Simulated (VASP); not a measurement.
**From VASP inputs to the unnamed code: PNO (strained database structure)**

INCAR

```
LWAVE = .FALSE.
PREC = Accurate
IBRION = -1
NBANDS = 25
LASPH = .TRUE.
EDIFF = 1E-7
NSW = 0
GGA = PE
NELM = 120
SIGMA = 0.02
ISMEAR = -1
ISIF = 2
LREAL = .FALSE.
ENCUT = 520
LCHARG = .FALSE.
```

KPOINTS

```
KPOINTS created by Atomic Simulation Environment
0
Gamma
6 6 8
0 0 0
```

KPOINTS_OPT

```
special points
9
Reciprocal
0.0000000000 0.0000000000 0.0000000000 1
0.0000000000 0.0000000000 -0.5000000000 1
-0.2818409196 0.2818409196 -0.5000000000 1
0.2818409196 0.7181590804 -0.5000000000 1
0.5000000000 0.5000000000 -0.5000000000 1
-0.5000000000 0.5000000000 0.0000000000 1
0.0000000000 0.5000000000 -0.5000000000 1
0.0000000000 0.5000000000 0.0000000000 1
-0.0500000000 0.0500000000 0.0000000000 1
```

POSCAR

```
P  N  O
 1.0000000000000000
     3.1844167351000001   -3.1926240843999998    0.0041298587000000
     3.1844167351000001    3.1926240843999998    0.0041298587000000
    -2.9379161217999998    0.0000000000000000    3.5545068398000002
 P   N   O
   2   2   2
Cartesian
  2.3561254500351332 -2.2975585586574749  0.0040567848844815
  0.8871673891351340  2.2975585586574754  1.7813102047844818
  2.8055655785508931 -1.1072987618121493  0.9001026833622348
  1.3366075176508927  1.1072987618121488  2.6773561032622348
  0.6575388711389737 -2.7688802517922393  2.6617044829782839
  2.1264969320389739  2.7688802517922393  0.8844510630782840
```

VASP ran with the recommended PBE PAW datasets (32 valence electrons in the cell).

Question: Write an unnamed-code input for this cell and level of theory.

Answer: 

```yaml
crystal:
  lattice:
    - [3.1844167351, -3.1926240844, 0.0041298587]
    - [3.1844167351, 3.1926240844, 0.0041298587]
    - [-2.9379161218, 0.0, 3.5545068398]
  atoms:
    - { symbol: P, position: [0.7298988473, 0.010253033, 0.0002813505] }
    - { symbol: P, position: [0.010253033, 0.7298988473, 0.5002813505] }
    - { symbol: "N", position: [0.7301464764, 0.3833161786, 0.251934876] }
    - { symbol: "N", position: [0.3833161786, 0.7301464764, 0.751934876] }
    - { symbol: O, position: [0.8818297937, 0.014555671, 0.7477837735] }
    - { symbol: O, position: [0.014555671, 0.8818297937, 0.2477837735] }
kpoints:
  mp_grid: { grid: [6, 6, 8] }
  band_path:
    path:
      - [0.0, 0.0, 0.0]
      - [0.0, 0.0, -0.5]
      - [-0.2818409196, 0.2818409196, -0.5]
      - [0.2818409196, 0.7181590804, -0.5]
      - [0.5, 0.5, -0.5]
      - [-0.5, 0.5, 0.0]
      - [0.0, 0.5, -0.5]
      - [0.0, 0.5, 0.0]
      - [-0.05, 0.05, 0.0]
    npoints: 1
hamiltonian:
  xc: pbe
scf:
  occupations: { method: fermi_dirac, width: 0.02 }
  n_extra_bands: 5
output:
  forces: true
  stress: true
  eigenvalues: true
```

Other inputs would serve too.

```json
{"": "gap between bands v and c", "VASP": "5.18 eV", "unnamed code": "5.21 eV"}
{"": "least direct gap", "VASP": "5.76 eV", "unnamed code": "5.80 eV"}
{"": "pressure", "VASP": "6.7 GPa", "unnamed code": "7.8 GPa"}
{"": "largest force", "VASP": "0.29 eV/Å", "unnamed code": "0.39 eV/Å"}
```

Datasets and cutoffs are each program's own. VASP's cell holds 32 valence electrons and the unnamed code's 32. The unnamed code's stress includes a Pulay correction; VASP's doesn't.

Timing: the PBE single point behind this (6 atoms in its input) took 2.7 min of wall time on one MPI rank of Intel Xeon Platinum 8488C. The command was `mpirun -np 1 vasp_std`. The host was shared, so the time is rough.
